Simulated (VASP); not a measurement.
**PbS in VASP 6.6.1, single-point calculation**

INCAR

```
ISMEAR = -1
GGA = PE
NELM = 92
NBANDS = 17
BMIX = 0.0001
LREAL = .FALSE.
PREC = Accurate
LWAVE = .FALSE.
IBRION = -1
ISIF = 2
IMIX = 1
LASPH = .TRUE.
NSW = 0
LCHARG = .FALSE.
EDIFF = 1E-7
AMIX = 3
ENCUT = 520
SIGMA = 0.02
```

KPOINTS

```
KPOINTS created by Atomic Simulation Environment
0
Gamma
8 8 8
0 0 0
```

POSCAR

```
Pb S
 1.0000000000000000
     2.1005109572676153    1.2127305665503221    3.4301898176962839
    -2.1005109572676153    1.2127305665503221    3.4301898176962839
     0.0000000000000000   -2.4254611332923268    3.4301898176285164
 Pb  S
   1   1
Cartesian
  0.0000000000000000 -0.0000000001874929 10.0656554322252081
 -0.0000000000000000 -0.0000000000915203  4.9133111500496573
```

The recommended PBE PAW datasets give the neutral cell 20 valence electrons.

Command

```
mpirun -np 1 vasp_std
```

OSZICAR

```
N       E                     dE             d eps       ncg     rms          rms(c)
DAV:   1     0.155551206105E+03    0.15555E+03   -0.94038E+03  2218   0.128E+03
DAV:   2     0.330162203039E+01   -0.15225E+03   -0.14652E+03  2326   0.317E+02
DAV:   3    -0.893379462929E+01   -0.12235E+02   -0.12140E+02  2819   0.928E+01
DAV:   4    -0.923559707505E+01   -0.30180E+00   -0.30151E+00  2838   0.159E+01
DAV:   5    -0.924623492258E+01   -0.10638E-01   -0.10637E-01  3268   0.299E+00    0.460E+00
DAV:   6    -0.366116191907E+02   -0.27365E+02   -0.15830E+02  3251   0.804E+01    0.233E+01
DAV:   7    -0.155779234331E+04   -0.15212E+04   -0.95573E+03  4293   0.439E+02    0.991E+03
DAV:   8    -0.284532737500E+05   -0.26895E+05   -0.15414E+05  3560   0.264E+03    0.298E+04
DAV:   9    -0.156700337974E+06   -0.12825E+06   -0.32471E+05  3988   0.323E+03    0.615E+04
```

Standard output (part)

```
POSCAR found type information on POSCAR PbS
 POSCAR found :  2 types and       2 ions
|     Inconsistent Bravais lattice types found for crystalline and            |
|     reciprocal lattice:                                                     |
|        Crystalline: rhombohedral (trigonal)                                 |
|        Reciprocal : body-centered cubic                                     |
|                    (instead of rhombohedral (trigonal))                     |
|     In most cases this is due to inaccuracies in the specification of       |
|     the crytalline lattice vectors.                                         |
|     Suggested SOLUTIONS:                                                    |
|      ) Refine the lattice parameters of your structure,                     |
 LDA part: xc-table for (Slater+PW92), standard interpolation
 POSCAR, INCAR and KPOINTS ok, starting setup
 WAVECAR not read
 entering main loop
|     EEEEEEE  RRRRRR   RRRRRR   OOOOOOO  RRRRRR      ###     ###     ###     |
|     E        R     R  R     R  O     O  R     R     ###     ###     ###     |
|     E        R     R  R     R  O     O  R     R     ###     ###     ###     |
|     EEEEE    RRRRRR   RRRRRR   O     O  RRRRRR       #       #       #      |
|     E        R    R   R    R   O     O  R    R      ###     ###     ###     |
|     EEEEEEE  R     R  R     R  OOOOOOO  R     R     ###     ###     ###     |
...
```

VASP stopped with an error.

Q: Why shouldn't this run be trusted?

A: Mixing far too strong. VASP stopped with an error.

Timing: the VASP run behind this (2 atoms in its input) lasted 25 s of wall time on one MPI rank of Intel Xeon Platinum 8488C. The host was shared, so the time is rough.
